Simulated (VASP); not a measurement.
# HfIr3 (Pm-3m) in VASP: single point with r2SCAN

Aim: the single point of HfIr3 with r2SCAN.

Everything below comes from runs of VASP 6.6.1. Logs are shortened: lines on timing, memory, paths and dates and some standing lists are left out, and cuts for length are marked.

### 1 The cell of the first run

Symmetry: Pm-3m, No. 221, cubic system. The conventional cell has a = 3.926 Å, b = 3.926 Å, c = 3.926 Å, α = 90.00°, β = 90.00°, γ = 90.00°. Within 3.7 Å of Hf (site symmetry m-3m) lie 12 Ir at 2.78 Å. Ir (site symmetry 4/mmm) has 4 Hf at 2.78 Å and 8 Ir at 2.78 Å within 3.7 Å.

### 2 Single point, r2SCAN, collinear spin, zero start

Contents of POSCAR:

```
HfIr3
1.0
    3.9260000000      0.0000000000      0.0000000000
    0.0000000000      3.9260000000      0.0000000000
    0.0000000000      0.0000000000      3.9260000000
Hf Ir
1 3
Direct
    0.0000000000      0.0000000000      0.0000000000
    0.0000000000      0.5000000000      0.5000000000
    0.5000000000      0.0000000000      0.5000000000
    0.5000000000      0.5000000000      0.0000000000
```

Contents of INCAR.step1:

```
SYSTEM = HfIr3
ALGO = Normal
EDIFF = 1E-5
ENCUT = 550
GGA = PE
GGA_COMPAT = .False.
ISMEAR = -1
ISPIN = 2
LASPH = .True.
LCHARG = .False.
LMAXMIX = 4
LREAL = .False.
LWAVE = .True.
MAGMOM = 0 0 0 0
NBANDS = 30
NELM = 200
PREC = Accurate
SIGMA = 0.02
```

Contents of INCAR.step2:

```
SYSTEM = HfIr3
ALGO = Normal
EDIFF = 1E-6
ENCUT = 550
GGA_COMPAT = .False.
ISIF = 2
ISMEAR = -1
ISPIN = 2
ISTART = 1
LASPH = .True.
LCHARG = .True.
LELF = .True.
LMAXMIX = 4
LMIXTAU = .True.
LORBIT = 11
LREAL = .False.
LVHAR = .True.
LWAVE = .False.
MAGMOM = 0 0 0 0
METAGGA = R2SCAN
NBANDS = 30
NELM = 200
PREC = Accurate
SIGMA = 0.02
```

Contents of KPOINTS:

```
k-points
0
Gamma
  5 5 5
  0 0 0
```

Potentials or basis: VASP PAW PBE potentials, release 64 (Hf_pv, Ir).

Run with:

```sh
> cat potpaw_PBE.64/Hf_pv/POTCAR potpaw_PBE.64/Ir/POTCAR > POTCAR
> cp INCAR.step1 INCAR
> mpirun -np 1 vasp_std > vasp.out
> cp INCAR.step2 INCAR
> mpirun -np 1 vasp_std > vasp.out
```

OUTCAR:

```text
SYSTEM = HfIr3
   EDIFF = 1E-6
   ENCUT = 550
   ISIF = 2
   ISMEAR = -1
   ISPIN = 2
   ISTART = 1
   LASPH = .True.
   LORBIT = 11
   LREAL = .False.
   METAGGA = R2SCAN
   NELM = 200
   PREC = Accurate

 ion  position               nearest neighbor table
   1  0.000  0.000  0.000-   2 2.78   3 2.78   4 2.78   2 2.78   3 2.78   2 2.78   4 2.78   2 2.78
                             3 2.78   4 2.78   3 2.78   4 2.78
   2  0.000  0.500  0.500-   1 2.78   3 2.78   4 2.78   1 2.78   4 2.78   1 2.78   3 2.78   1 2.78
                             3 2.78   4 2.78   4 2.78   3 2.78
   3  0.500  0.000  0.500-   1 2.78   2 2.78   4 2.78   1 2.78   4 2.78   2 2.78   4 2.78   4 2.78
                             1 2.78   2 2.78   1 2.78   2 2.78
   4  0.500  0.500  0.000-   1 2.78   2 2.78   3 2.78   2 2.78   3 2.78   1 2.78   3 2.78   3 2.78
                             1 2.78   2 2.78   2 2.78   1 2.78

  LATTYP: Found a simple cubic cell.
 ALAT       =     3.9260000000

  Lattice vectors:

 A1 = (   3.9260000000,   0.0000000000,   0.0000000000)
 A2 = (   0.0000000000,   3.9260000000,   0.0000000000)
 A3 = (   0.0000000000,   0.0000000000,   3.9260000000)

Analysis of symmetry for initial positions (statically):
=====================================================================
 Subroutine PRICEL returns:
 Original cell was already a primitive cell.

 Routine SETGRP: Setting up the symmetry group for a
 simple cubic supercell.

 Subroutine GETGRP returns: Found 48 space group operations
 (whereof 48 operations were pure point group operations)
 out of a pool of 48 trial point group operations.

The static configuration has the point symmetry O_h .

Analysis of symmetry for dynamics (positions and initial velocities):
=====================================================================
 Subroutine PRICEL returns:
 Original cell was already a primitive cell.

 Routine SETGRP: Setting up the symmetry group for a
 simple cubic supercell.

 Subroutine GETGRP returns: Found 48 space group operations
 (whereof 48 operations were pure point group operations)
 out of a pool of 48 trial point group operations.

The dynamic configuration has the point symmetry O_h .

Analysis of structural, dynamic, and magnetic symmetry:
=====================================================================
 Subroutine PRICEL returns:
 Original cell was already a primitive cell.

 Routine SETGRP: Setting up the symmetry group for a
 simple cubic supercell.

 Subroutine GETGRP returns: Found 48 space group operations
 (whereof 48 operations were pure point group operations)
 out of a pool of 48 trial point group operations.

The overall configuration has the point symmetry O_h .

 Subroutine INISYM returns: Found 48 space group operations
 (whereof 48 operations are pure point group operations),
 and found     1 'primitive' translations

----------------------------------------------------------------------------------------

                                     Primitive cell

  volume of cell :      60.5133

  direct lattice vectors                    reciprocal lattice vectors
     3.926000000  0.000000000  0.000000000     0.254712175  0.000000000  0.000000000
     0.000000000  3.926000000  0.000000000     0.000000000  0.254712175  0.000000000
     0.000000000  0.000000000  3.926000000     0.000000000  0.000000000  0.254712175

  length of vectors
     3.926000000  3.926000000  3.926000000     0.254712175  0.254712175  0.254712175

  position of ions in fractional coordinates (direct lattice)
     0.000000000  0.000000000  0.000000000
     0.000000000  0.500000000  0.500000000
     0.500000000  0.000000000  0.500000000
     0.500000000  0.500000000  0.000000000

  ion indices of the primitive-cell ions
   primitive index   ion index
                 1           1
                 2           2
                 3           3
                 4           4

----------------------------------------------------------------------------------------

 KPOINTS: k-points

Automatic generation of k-mesh.
 Grid dimensions read from file:
 generate k-points for:    5    5    5

 Generating k-lattice:

  Cartesian coordinates                     Fractional coordinates (reciprocal lattice)
     0.050942435  0.000000000  0.000000000     0.200000000  0.000000000  0.000000000
     0.000000000  0.050942435  0.000000000     0.000000000  0.200000000  0.000000000
     0.000000000  0.000000000  0.050942435     0.000000000  0.000000000  0.200000000

  Length of vectors
     0.050942435  0.050942435  0.050942435

  Shift w.r.t. Gamma in fractional coordinates (k-lattice)
     0.000000000  0.000000000  0.000000000

 Subroutine IBZKPT returns following result:
 ===========================================

 Found     10 irreducible k-points:

 Following reciprocal coordinates:
            Coordinates               Weight
  0.000000  0.000000  0.000000      1.000000
  0.200000  0.000000  0.000000      6.000000
  0.400000  0.000000  0.000000      6.000000
  0.200000  0.200000  0.000000     12.000000
  0.400000  0.200000  0.000000     24.000000
  0.400000  0.400000  0.000000     12.000000
  0.200000  0.200000  0.200000      8.000000
  0.400000  0.200000  0.200000     24.000000
  0.400000  0.400000  0.200000     24.000000
  0.400000  0.400000  0.400000      8.000000
   k-points           NKPTS =     10   k-points in BZ     NKDIM =     10   number of bands    NBANDS=     30
   number of dos      NEDOS =    301   number of ions     NIONS =      4
   total plane-waves  NPLWV =  27000
   dimension x,y,z NGX =    30 NGY =   30 NGZ =   30
   dimension x,y,z NGXF=    60 NGYF=   60 NGZF=   60
   ions per type =               1   3
   NGX,Y,Z   is equivalent  to a cutoff of  12.70, 12.70, 12.70 a.u.
   NGXF,Y,Z  is equivalent  to a cutoff of  25.41, 25.41, 25.41 a.u.
 SYSTEM =  HfIr3
   PREC   = accura    normal or accurate (medium, high low for compatibility)
   ISTART =      1    job   : 0-new  1-cont  2-samecut
   ICHARG =      0    charge: 1-file 2-atom 10-const
   ISPIN  =      2    spin polarized calculation?
   LNONCOLLINEAR =      F non collinear calculations
   LSORBIT =      F    spin-orbit coupling
   LASPH  =      T    aspherical Exc in radial PAW
   ENCUT  =  550.0 eV  40.42 Ry    6.36 a.u.   7.51  7.51  7.51*2*pi/ulx,y,z
   NELM   =    200;   NELMIN=  2; NELMDL=  0     # of ELM steps
   EDIFF  = 0.1E-05   stopping-criterion for ELM
   LREAL  =      F    real-space projection
   EDIFFG = 0.1E-04   stopping-criterion for IOM
   NSW    =      0    number of steps for IOM
   IBRION =     -1    ionic relax: 0-MD 1-quasi-New 2-CG
   NFREE  =      0    steps in history (QN), initial steepest desc. (CG)
   ISIF   =      2    stress and relaxation
   ISYM   =      2    0-nonsym 1-usesym 2-fastsym
   POTIM  = 0.5000    time-step for ionic-motion
   TEBEG  =    0.0;   TEEND  =   0.0 temperature during run
   PSTRESS=    0.0 pullay stress
   NELECT =      37.0000    total number of electrons
   NUPDOWN=      -1.0000    fix difference up-down
   EMIN   =  10.00;   EMAX   =-10.00  energy-range for DOS
   EFERMI =   0.00;   METHOD = LEGACY
   ISMEAR =    -1;   SIGMA  =   0.02  broadening in eV -4-tet -1-fermi 0-gaus
   EFERMI_NEDOS =   21; number of points for ismear=-14 and -15
   IALGO  =     38    algorithm
   IMIX   =      4    mixing-type and parameters
     AMIX     =   0.40;   BMIX     =  1.00
     AMIX_MAG =   1.60;   BMIX_MAG =  1.00
  volume/ion in A,a.u.               =      15.13       102.09
  Fermi-wavevector in a.u.,A,eV,Ry     =   1.389500  2.625774 26.268895  1.930709
  Thomas-Fermi vector in A             =   2.513524
   LORBIT       =     11    0 simple, 1 ext, 2 COOP (PROOUT), +10 PAW based schemes
   METAGGA = R2SCAN    functional components
   LHFCALC =     F    Hartree Fock is set to
   AEXX    =    0.0000 exact exchange contribution
   IVDW    =     0    specifies the selected vdW correction
   LEPSILON=     F    determine dielectric tensor
   LRPA    =     F    only Hartree local field effects (RPA)
 spin polarized calculation
  energy-cutoff  :      550.00
  volume of cell :       60.51
 maximum number of plane-waves:      1791
 NGX is ok and might be reduce to    30
   NGX = 15   NGY = 15   NGZ = 15

 number of electron      36.9999994 magnetization      -0.0000002

 number of electron      36.9999994 magnetization       0.0000007

 Free energy of the ion-electron system (eV)
  ---------------------------------------------------
  ext. energy  EPLUGINS =         0.00000000
  ---------------------------------------------------
  free energy    TOTEN  =      -205.83147266 eV

  energy without entropy =     -205.82736227  energy(sigma->0) =     -205.82941746

 E-fermi :   8.3124     XC(G=0): -14.7000

 val. band max:        8.2828120258   @ k =   0.0000   0.0000   0.0000
 cond. band min:       8.3196451362   @ k =   0.2000   0.0000   0.0000
 fundamental gap:      0.0368331104
 Fermi energy:         8.3124057096

 spin component 1

 k-point     1 :       0.0000    0.0000    0.0000
  band No.  band energies     occupation
      1     -22.8715      1.00000
      2     -22.8715      1.00000
      3     -22.8715      1.00000
      4      -1.6527      1.00000
      5       1.6526      1.00000
      6       1.6526      1.00000
[... 22 lines left out ...]
     29      20.2579      0.00000
     30      20.2579      0.00000

 k-point     2 :       0.2000    0.0000    0.0000
  band No.  band energies     occupation
      1     -22.9040      1.00000
      2     -22.8771      1.00000
      3     -22.8771      1.00000
      4      -1.0411      1.00000
      5       1.8980      1.00000
      6       2.0838      1.00000
[... 256 lines left out ...]
 k-point    10 :       0.4000    0.4000    0.4000
  band No.  band energies     occupation
      1     -22.9212      1.00000
      2     -22.9106      1.00000
      3     -22.9106      1.00000
      4       1.4241      1.00000
      5       1.7736      1.00000
      6       1.7736      1.00000
[... 22 lines left out ...]
     29      18.5657      0.00000
     30      19.2232      0.00000
 Fermi energy:         8.3124057096

 spin component 2

 k-point     1 :       0.0000    0.0000    0.0000
  band No.  band energies     occupation
      1     -22.8715      1.00000
      2     -22.8715      1.00000
      3     -22.8715      1.00000
      4      -1.6527      1.00000
      5       1.6526      1.00000
      6       1.6526      1.00000
[... 22 lines left out ...]
     29      20.2579      0.00000
     30      20.2579      0.00000

 k-point     2 :       0.2000    0.0000    0.0000
  band No.  band energies     occupation
      1     -22.9040      1.00000
      2     -22.8771      1.00000
      3     -22.8771      1.00000
      4      -1.0411      1.00000
      5       1.8980      1.00000
      6       2.0838      1.00000
[... 256 lines left out ...]
 k-point    10 :       0.4000    0.4000    0.4000
  band No.  band energies     occupation
      1     -22.9212      1.00000
      2     -22.9106      1.00000
      3     -22.9106      1.00000
      4       1.4241      1.00000
      5       1.7736      1.00000
      6       1.7736      1.00000
[... 22 lines left out ...]
     29      18.5657      0.00000
     30      19.2232      0.00000

------------------------ aborting loop because EDIFF is reached ----------------------------------------

  FORCE on cell =-STRESS in cart. coord.  units (eV):
  Direction    XX          YY          ZZ          XY          YZ          ZX
  --------------------------------------------------------------------------------------
  -------------------------------------------------------------------------------------
  Total        1.4002533      1.4002533      1.4002533      0.0000000      0.0000000      0.0000000
  in kB       37.0737317     37.0737317     37.0737317      0.0000000      0.0000000      0.0000000
  external PRESSURE =      37.0737317 kB  Pullay stress =       0.0000000 kB

 VOLUME and BASIS-vectors are now :
 -----------------------------------------------------------------------------
  energy-cutoff  :      550.00
  volume of cell :       60.51
      direct lattice vectors                 reciprocal lattice vectors
     3.926000000  0.000000000  0.000000000     0.254712175  0.000000000  0.000000000
     0.000000000  3.926000000  0.000000000     0.000000000  0.254712175  0.000000000
     0.000000000  0.000000000  3.926000000     0.000000000  0.000000000  0.254712175

 POSITION                                       TOTAL-FORCE (eV/Angst)
 -----------------------------------------------------------------------------------
      0.00000      0.00000      0.00000         0.000000      0.000000      0.000000
      0.00000      1.96300      1.96300         0.000000      0.000000      0.000000
      1.96300      0.00000      1.96300         0.000000      0.000000      0.000000
      1.96300      1.96300      0.00000         0.000000      0.000000      0.000000
 -----------------------------------------------------------------------------------
    total drift:                                0.000000      0.000000     -0.000000

  FREE ENERGIE OF THE ION-ELECTRON SYSTEM (eV)
  ---------------------------------------------------
  free  energy   TOTEN  =      -205.8314726582 eV

  energy  without entropy=     -205.8273622715  energy(sigma->0) =     -205.82941746

 total charge

# of ion       s       p       d       tot
------------------------------------------
    1        0.386   6.599   1.657   8.642
    2        0.709   0.672   7.067   8.448
    3        0.709   0.672   7.067   8.448
    4        0.709   0.672   7.067   8.448
--------------------------------------------------
tot          2.513   8.614  22.859  33.986

 magnetization (x)

# of ion       s       p       d       tot
------------------------------------------
    1        0.000   0.000   0.000   0.000
    2        0.000   0.000  -0.000  -0.000
    3        0.000   0.000  -0.000  -0.000
    4        0.000   0.000  -0.000  -0.000
--------------------------------------------------
tot          0.000   0.000  -0.000   0.000
```

Wall time 76 s (1 thread of AMD EPYC 9R45 (Zen 5), shared host); peak memory 0.18 GiB.

Results:

| Item | Value |
| --- | --- |
| Free energy | -205.8315 eV |
| Pressure | 3.7 GPa |
| Net moment | 0.00 μB per cell |
| Valence electrons inside the program's atomic spheres | Hf 8.64; Ir 8.45 |

Caveat: the cell stands under pressure; no moment was typed at the start, so none could form; the PAW data sets were made with another functional, which shifts forces and pressure a little; spin-orbit coupling is left out, which moves the levels of the heavy elements.
